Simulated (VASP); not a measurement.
# Vibrations of GeSe at several levels of theory, part 3 of 3

Aim: the vibrations of GeSe at the zone centre, at several levels of theory. The starting structure is a measured crystal structure from the Crystallography Open Database.

VASP 6.6.1.

Results so far: LDA B2g (4) 213.9 cm⁻¹; LDA at the measured cell B2g (4) 219.4 cm⁻¹.

### Step 4. Modes with PBEsol

Level of this step: PBEsol; plane waves and PAW (Se, Ge_d) (VASP).

PBEsol restores the gradient expansion of exchange and is tuned for the cells of solids. The cell comes from a relaxation at this level, not shown (176.70 Å³).

Contents of INCAR:

```
SYSTEM = GeSe
PREC = Accurate
ENCUT = 450
EDIFF = 1E-08
NELM = 100
ISMEAR = 0
SIGMA = 0.03
LREAL = .FALSE.
ALGO = Normal
GGA = PS
NBANDS = 49
LORBIT = 11
LWAVE = .FALSE.
LCHARG = .FALSE.
KPAR = 8
IBRION = 6
NFREE = 2
POTIM = 0.015
NSW = 1
ISIF = 2
```

Contents of POSCAR:

```
GeSe
1.0
   10.7833965087      0.0000000000      0.0000000000
    0.0000000000      3.8636188825      0.0000000000
    0.0000000000      0.0000000000      4.2412167597
Se Ge
4 4
Direct
    0.3562875265      0.2500000000      0.0064812392
    0.6437124735      0.7500000000      0.9935187608
    0.1437124735      0.7500000000      0.5064812392
    0.8562875265      0.2500000000      0.4935187608
    0.6214647232      0.2500000000      0.3959193447
    0.3785352768      0.7500000000      0.6040806553
    0.8785352768      0.7500000000      0.8959193447
    0.1214647232      0.2500000000      0.1040806553
```

Contents of KPOINTS:

```
Automatic mesh
0
Gamma
2 6 6
0 0 0
```

The projector-augmented-wave data sets are Se and Ge_d (PBE family, release 64).

The run is started by

```console
mpirun -np 8 vasp_std
```

The log of the run:

```text
[banner, memory and clock lines left out]
running    8 mpi-ranks, on    1 nodes
[...]
[... a notice as in an earlier step ...]

|                                                                             |
|               ----> ADVICE to this user running VASP <----                  |
|                                                                             |
|     You enforced a specific xc type in the INCAR file but a different       |
|     [... a line on the potential file left out ...]
|     I HOPE YOU KNOW WHAT YOU ARE DOING!                                     |
|                                                                             |

 LDA part: xc-table for (Slater+PW92), standard interpolation
 POSCAR, INCAR and KPOINTS ok, starting setup
[...]
entering main loop
       N       E                     dE             d eps       ncg     rms          rms(c)
DAV:   1     0.859679225601E+03    0.85968E+03   -0.33695E+04  3943   0.326E+03
DAV:   2     0.133290395014E+03   -0.72639E+03   -0.69632E+03  3136   0.912E+02
[...]
DAV:   4    -0.369165662318E+02   -0.12653E+02   -0.12288E+02  3787   0.674E+01
[...]
DAV:  15    -0.369493594410E+02    0.60429E-07   -0.19510E-08  2489   0.109E-03    0.142E-04
DAV:  16    -0.369493594185E+02    0.22539E-07   -0.74312E-09  2140   0.419E-04    0.807E-05
DAV:  17    -0.369493594218E+02   -0.33288E-08   -0.11395E-09  2011   0.252E-04
   1 F= -.36949359E+02 E0= -.36949359E+02  d E =-.418016E-17
[... from here on, the cycles between the ionic steps are left out ...]
   2 F= -.36948748E+02 E0= -.36948748E+02  d E =-.726589E-18
   3 F= -.36948710E+02 E0= -.36948710E+02  d E =-.402098E-17
   4 F= -.36948896E+02 E0= -.36948896E+02  d E =-.137755E-16
   5 F= -.36948896E+02 E0= -.36948896E+02  d E =-.100978E-17
   6 F= -.36948732E+02 E0= -.36948732E+02  d E =-.491334E-17
   7 F= -.36948737E+02 E0= -.36948737E+02  d E =-.492049E-16
   8 F= -.36948818E+02 E0= -.36948818E+02  d E =-.133321E-17
   9 F= -.36948789E+02 E0= -.36948789E+02  d E =-.152883E-15
  10 F= -.36949040E+02 E0= -.36949040E+02  d E =-.120772E-16
  11 F= -.36949040E+02 E0= -.36949040E+02  d E =-.139675E-17
  12 F= -.36948852E+02 E0= -.36948852E+02  d E =-.115249E-15
  13 F= -.36948823E+02 E0= -.36948823E+02  d E =-.355275E-18
 Finite differences progress:
  Degree of freedom:   6/  6
  Displacement:        2/  2
  Total:              12/ 12
```

Wall time 5.7 min (8 MPI ranks of AMD EPYC 7R43, shared host); peak memory 4.2 GiB; 46 min of CPU time.

From OUTCAR (step 4):

```text
  Total        0.0098720      0.0549482      0.0994179      0.0000000      0.0000000     -0.0333464
  in kB        0.0895108      0.4982228      0.9014361      0.0000000      0.0000000     -0.3023565
  external PRESSURE =       0.4963899 kB  Pullay stress =       0.0000000 kB

 POSITION                                       TOTAL-FORCE (eV/Angst)
 -----------------------------------------------------------------------------------
      3.84199      0.96590      0.02749         0.001681      0.000000     -0.000799
      6.94141      2.89771      4.21373         0.006253      0.000000     -0.060586
      1.54971      2.89771      2.14810        -0.002018      0.000000      0.000135
      9.23369      0.96590      2.09312         0.002268      0.000000      0.000480
      6.70150      0.96590      1.66418        -0.011090      0.000000      0.072611
      4.08190      2.89771      2.56204         0.001517      0.000000     -0.004578
      9.47359      2.89771      3.79979         0.001405      0.000000     -0.009604
      1.30980      0.96590      0.44143        -0.000016      0.000000      0.002341
 -----------------------------------------------------------------------------------
    total drift:                                0.000341      0.000000      0.000264

  FREE ENERGIE OF THE ION-ELECTRON SYSTEM (eV)
  ---------------------------------------------------
  free  energy   TOTEN  =       -36.9488226623 eV

  energy  without entropy=      -36.9488226623  energy(sigma->0) =      -36.94882266

[... 1 part as in an earlier step ...]

[... 2 further parts left out ...]
[key lines of the parts left out:]
E-fermi :   4.9263
```

With PBEsol the compared modes are at the top B2g (4) 213.3, B3u (3) 189.1 cm⁻¹, at the bottom Ag (1) 37.4, B3g (1) 35.1 cm⁻¹, with 15 more of the listed ones between; the largest shift among the levels compared is -5.1 cm⁻¹, in B2g (1), from LDA.

### Step 5. Modes with PBE

PBE, the usual starting point, adds the gradient of the density. The cell comes from a relaxation at this level, not shown (196.60 Å³).

Changes to INCAR since step 4:

```diff
@@ -9,3 +9,3 @@
 ALGO = Normal
-GGA = PS
+GGA = PE
 NBANDS = 49
```

Contents of POSCAR:

```
GeSe
1.0
   11.2697198105      0.0000000000      0.0000000000
    0.0000000000      3.8966005040      0.0000000000
    0.0000000000      0.0000000000      4.4768627597
Se Ge
4 4
Direct
    0.3531799104      0.2500000000      0.0014952038
    0.6468200896      0.7500000000      0.9985047962
    0.1468200896      0.7500000000      0.5014952038
    0.8531799104      0.2500000000      0.4985047962
    0.6286775693      0.2500000000      0.3839718657
    0.3713224307      0.7500000000      0.6160281343
    0.8713224307      0.7500000000      0.8839718657
    0.1286775693      0.2500000000      0.1160281343
```

KPOINTS is that of step 4.

The run is started by

```console
mpirun -np 8 vasp_std
```

The log of the run:

```text
[banner, memory and clock lines left out]
running    8 mpi-ranks, on    1 nodes
[...]
[... a notice as in an earlier step ...]

 LDA part: xc-table for (Slater+PW92), standard interpolation
 POSCAR, INCAR and KPOINTS ok, starting setup
[...]
entering main loop
       N       E                     dE             d eps       ncg     rms          rms(c)
DAV:   1     0.858930450033E+03    0.85893E+03   -0.33635E+04  3961   0.313E+03
DAV:   2     0.133971268429E+03   -0.72496E+03   -0.69528E+03  3136   0.879E+02
DAV:   3    -0.216916115346E+02   -0.15566E+03   -0.14871E+03  3658   0.214E+02
DAV:   4    -0.338653827957E+02   -0.12174E+02   -0.12000E+02  3730   0.672E+01
[...]
DAV:  14    -0.338530727726E+02    0.55425E-07   -0.15710E-07  3930   0.276E-03    0.607E-04
DAV:  15    -0.338530726512E+02    0.12133E-06   -0.49591E-08  3000   0.981E-04    0.185E-04
DAV:  16    -0.338530726582E+02   -0.69831E-08   -0.18973E-09  2055   0.288E-04
   1 F= -.33853073E+02 E0= -.33853073E+02  d E =-.127176E-10
[... from here on, the cycles between the ionic steps are left out ...]
   2 F= -.33852466E+02 E0= -.33852466E+02  d E =-.239923E-25
   3 F= -.33852425E+02 E0= -.33852425E+02  d E =-.355566E-11
   4 F= -.33852627E+02 E0= -.33852627E+02  d E =-.260628E-11
   5 F= -.33852627E+02 E0= -.33852627E+02  d E =-.409855E-26
   6 F= -.33852465E+02 E0= -.33852465E+02  d E =-.355888E-25
   7 F= -.33852432E+02 E0= -.33852432E+02  d E =-.140991E-11
   8 F= -.33852518E+02 E0= -.33852518E+02  d E =-.400658E-27
   9 F= -.33852493E+02 E0= -.33852493E+02  d E =-.171398E-26
  10 F= -.33852732E+02 E0= -.33852732E+02  d E =-.280535E-27
  11 F= -.33852732E+02 E0= -.33852732E+02  d E =-.116751E-10
  12 F= -.33852502E+02 E0= -.33852502E+02  d E =-.773835E-27
  13 F= -.33852510E+02 E0= -.33852510E+02  d E =-.117716E-10
 Finite differences progress:
  Degree of freedom:   6/  6
  Displacement:        2/  2
  Total:              12/ 12
```

It took 5.7 min on 8 MPI ranks; peak memory 4.5 GiB; 45 min of CPU time.

From OUTCAR (step 5):

```text
  Total       -0.0003415      0.0592655      0.1117477      0.0000000      0.0000000     -0.0414441
  in kB       -0.0027829      0.4829921      0.9107021      0.0000000      0.0000000     -0.3377544
  external PRESSURE =       0.4636371 kB  Pullay stress =       0.0000000 kB

 POSITION                                       TOTAL-FORCE (eV/Angst)
 -----------------------------------------------------------------------------------
      3.98024      0.97415      0.00669         0.001315      0.000000      0.001380
      7.28948      2.92245      4.47017         0.008210      0.000000     -0.065413
      1.65462      2.92245      2.24513        -0.001808      0.000000      0.001127
      9.61510      0.97415      2.23174         0.001383      0.000000     -0.001688
      7.08502      0.97415      1.70399        -0.011268      0.000000      0.076960
      4.18470      2.92245      2.75787         0.000439      0.000000     -0.003196
      9.81956      2.92245      3.95742         0.001276      0.000000     -0.012154
      1.45016      0.97415      0.51944         0.000453      0.000000      0.002983
 -----------------------------------------------------------------------------------
    total drift:                                0.000021      0.000000     -0.001560

  FREE ENERGIE OF THE ION-ELECTRON SYSTEM (eV)
  ---------------------------------------------------
  free  energy   TOTEN  =       -33.8525100464 eV

  energy  without entropy=      -33.8525100464  energy(sigma->0) =      -33.85251005

[... 1 part as in an earlier step ...]

[... 2 further parts left out ...]
[key lines of the parts left out:]
E-fermi :   3.8223
```

With PBE the compared modes are at the top B2g (4) 218.0, B3u (3) 195.7 cm⁻¹, at the bottom B3g (1) 27.6, Ag (1) 23.0 cm⁻¹, with 15 more of the listed ones between; the largest shift among the levels compared is -29.4 cm⁻¹, in B2g (1), from LDA.

### Step 6. Modes with PBEsol + D3(BJ)

D3 with Becke-Johnson damping keeps a finite attraction at short range. The cell comes from a relaxation at this level, not shown (178.73 Å³).

Changes to INCAR since step 5:

```diff
@@ -9,3 +9,4 @@
 ALGO = Normal
-GGA = PE
+GGA = PS
+IVDW = 12
 NBANDS = 49
```

Contents of POSCAR:

```
GeSe
1.0
   10.7782226705      0.0000000000      0.0000000000
    0.0000000000      3.8514901923      0.0000000000
    0.0000000000      0.0000000000      4.3055297976
Se Ge
4 4
Direct
    0.3564383246      0.2500000000      0.0012714632
    0.6435616754      0.7500000000      0.9987285368
    0.1435616754      0.7500000000      0.5012714632
    0.8564383246      0.2500000000      0.4987285368
    0.6226921708      0.2500000000      0.3938104190
    0.3773078292      0.7500000000      0.6061895810
    0.8773078292      0.7500000000      0.8938104190
    0.1226921708      0.2500000000      0.1061895810
```

KPOINTS is that of step 5.

The run is started by

```console
mpirun -np 8 vasp_std
```

The log of the run:

```text
[banner, memory and clock lines left out]
running    8 mpi-ranks, on    1 nodes
[...]
[... a notice as in an earlier step ...]

 [... a notice as in an earlier step ...]

 LDA part: xc-table for (Slater+PW92), standard interpolation
 POSCAR, INCAR and KPOINTS ok, starting setup
[...]
entering main loop
       N       E                     dE             d eps       ncg     rms          rms(c)
DAV:   1     0.855278187085E+03    0.85528E+03   -0.33694E+04  3980   0.326E+03
DAV:   2     0.130631337515E+03   -0.72465E+03   -0.69685E+03  3136   0.893E+02
DAV:   3    -0.248097999955E+02   -0.15544E+03   -0.14859E+03  3611   0.216E+02
DAV:   4    -0.369615819477E+02   -0.12152E+02   -0.11962E+02  3812   0.669E+01
[...]
DAV:  15    -0.369447176253E+02    0.59466E-07   -0.19382E-08  2542   0.110E-03    0.135E-04
DAV:  16    -0.369447176065E+02    0.18834E-07   -0.66388E-09  2091   0.394E-04    0.698E-05
DAV:  17    -0.369447176082E+02   -0.16898E-08   -0.94518E-10  1954   0.221E-04
   1 F= -.39486342E+02 E0= -.39486342E+02  d E =-.954784E-16
[... from here on, the cycles between the ionic steps are left out ...]
   2 F= -.39485758E+02 E0= -.39485758E+02  d E =-.177936E-15
   3 F= -.39485738E+02 E0= -.39485738E+02  d E =-.118744E-17
   4 F= -.39485896E+02 E0= -.39485896E+02  d E =-.920195E-16
   5 F= -.39485896E+02 E0= -.39485896E+02  d E =-.124457E-15
   6 F= -.39485704E+02 E0= -.39485704E+02  d E =-.233896E-15
   7 F= -.39485687E+02 E0= -.39485687E+02  d E =-.816090E-16
   8 F= -.39485761E+02 E0= -.39485761E+02  d E =-.101426E-15
   9 F= -.39485765E+02 E0= -.39485765E+02  d E =-.699685E-15
  10 F= -.39486006E+02 E0= -.39486006E+02  d E =-.482235E-16
  11 F= -.39486006E+02 E0= -.39486006E+02  d E =-.220868E-15
  12 F= -.39485782E+02 E0= -.39485782E+02  d E =-.417629E-15
  13 F= -.39485737E+02 E0= -.39485737E+02  d E =-.476874E-16
 Finite differences progress:
  Degree of freedom:   6/  6
  Displacement:        2/  2
  Total:              12/ 12
```

Elapsed: 6.9 min, on 8 MPI ranks; peak memory 4.2 GiB.

From OUTCAR (step 6):

```text
 Edisp (eV)   -2.54088

 Edisp (eV)   -2.54237

  Total       0.00133     0.02998     0.07496     0.00000     0.00000    -0.03271
  in kB       0.01188     0.26875     0.67198     0.00000     0.00000    -0.29318
  external pressure =        0.32 kB  Pullay stress =        0.00 kB

 POSITION                                       TOTAL-FORCE (eV/Angst)
 -----------------------------------------------------------------------------------
      3.84177      0.96287      0.00547        -0.001126      0.000000     -0.001395
      6.93645      2.88862      4.30006         0.007381      0.000000     -0.064918
      1.54734      2.88862      2.15824        -0.001798      0.000000      0.000276
      9.23088      0.96287      2.14729         0.002158      0.000000     -0.000229
      6.71151      0.96287      1.68056        -0.013153      0.000000      0.080597
      4.06671      2.88862      2.60997         0.004921      0.000000     -0.005486
      9.45582      2.88862      3.84833         0.002896      0.000000     -0.010766
      1.32240      0.96287      0.45720        -0.001279      0.000000      0.001921
 -----------------------------------------------------------------------------------
    total drift:                                0.000009      0.000000      0.002304

  FREE ENERGIE OF THE ION-ELECTRON SYSTEM (eV)
  ---------------------------------------------------
  free  energy   TOTEN  =       -39.4857374666 eV

  energy  without entropy=      -39.4857374666  energy(sigma->0) =      -39.48573747

[... 1 part as in an earlier step ...]

[... 2 further parts left out ...]
[key lines of the parts left out:]
E-fermi :   4.7799
```

The log as kept lacks single lines of electronic cycles.

With PBEsol + D3(BJ) the compared modes are at the top B2g (4) 213.7, B3u (3) 193.8 cm⁻¹, at the bottom Ag (1) 44.0, B3g (1) 42.9 cm⁻¹, with 15 more of the listed ones between; the largest shift among the levels compared is +7.6 cm⁻¹, in B3g (1), from LDA.

### Step 7. All runs side by side

| run | B2g (4) | B3u (3) | B2g (3) | Ag (4) | B2g (1) | Ag (2) | Ag (1) | B3g (1) | core minutes |
| --- | --- | --- | --- | --- | --- | --- | --- | --- | --- |
| LDA | 213.9 | 191.2 | 188.9 | 184.1 | 71.6 | 68.6 | 39.5 | 35.3 | 43.5 |
| LDA at the measured cell | 219.4 | 195.9 | 192.0 | 187.5 | 56.5 | 71.8 | 35.7 | 32.9 | 42.7 |
| PBEsol | 213.3 | 189.1 | 187.1 | 181.5 | 66.5 | 67.9 | 37.4 | 35.1 | 45.7 |
| PBE | 218.0 | 195.7 | 190.3 | 182.3 | 42.2 | 67.0 | 23.0 | 27.6 | 45.5 |
| PBEsol + D3(BJ) | 213.7 | 193.8 | 189.4 | 187.2 | 70.5 | 75.5 | 44.0 | 42.9 | 55.2 |

Modes are in cm⁻¹, degenerate ones as one, matched between runs by symmetry and order. A number in brackets counts the listed modes of one symmetry from the lowest. The symmetry labels come from an automatic analysis and can be wrong where levels nearly coincide. Levels within 1 cm⁻¹ of another in the first run are left out, since their labels are uncertain. Between the highest four and the lowest four, 11 more are left out. Core minutes are wall time times ranks of the run shown, on a shared host.

### Step 8. Outcome

| Quantity | Value |
| --- | --- |
| B2g (4), LDA | 213.9 cm⁻¹ |
| B3g (1), LDA | 35.3 cm⁻¹ |
| B2g (4), LDA at the measured cell | 219.4 cm⁻¹ |
| B3g (1), LDA at the measured cell | 32.9 cm⁻¹ |
| B2g (4), PBEsol | 213.3 cm⁻¹ |
| B3g (1), PBEsol | 35.1 cm⁻¹ |
| B2g (4), PBE | 218.0 cm⁻¹ |
| B3g (1), PBE | 27.6 cm⁻¹ |
| B2g (4), PBEsol + D3(BJ) | 213.7 cm⁻¹ |
| B3g (1), PBEsol + D3(BJ) | 42.9 cm⁻¹ |

What this shows: Among the runs matched mode by mode, on the cells relaxed at each level, the B2g (4) mode of GeSe, the highest of the listed ones in the run with LDA, lies between 213 cm⁻¹ (PBEsol) and 218 cm⁻¹ (PBE). Among the runs matched mode by mode, on the cells relaxed at each level, the B3g (1) mode of GeSe, the lowest of the listed ones in the run with LDA, lies between 27.6 cm⁻¹ (PBE) and 42.9 cm⁻¹ (PBEsol + D3(BJ)). Taking the measured cell, +6.8 % in volume, instead of the one relaxed with LDA moves B2g (1) by -15.1 cm⁻¹. The edges differ by a +1.3 %, b +0.3 % and c +5.1 %. The bonds form layers, and most of these levels lack the dispersion that acts between them, which bears on the cells and on modes in which layers move against each other. The mesh isn't converged: on a 4×8×6 mesh, in a run told elsewhere, B1u (1) with LDA is 80.0 cm⁻¹ in place of 73.5. The frequencies are harmonic, and the splitting of polar modes by their long-range field is left out. Further runs on this material are not shown.

[Lines on the potential files, build, host, timing and source positions are cut from VASP's logs without a mark.]

[Logs are printed without paths, hosts, clocks, repeated set-up lines and the standing remarks that a program may print on its own settings, such as how far it seeks lower states.]

[Hosts, paths, dates, database ids (printed as entryN), source tags and the programs' standing remarks are cut or masked in the printed files.]
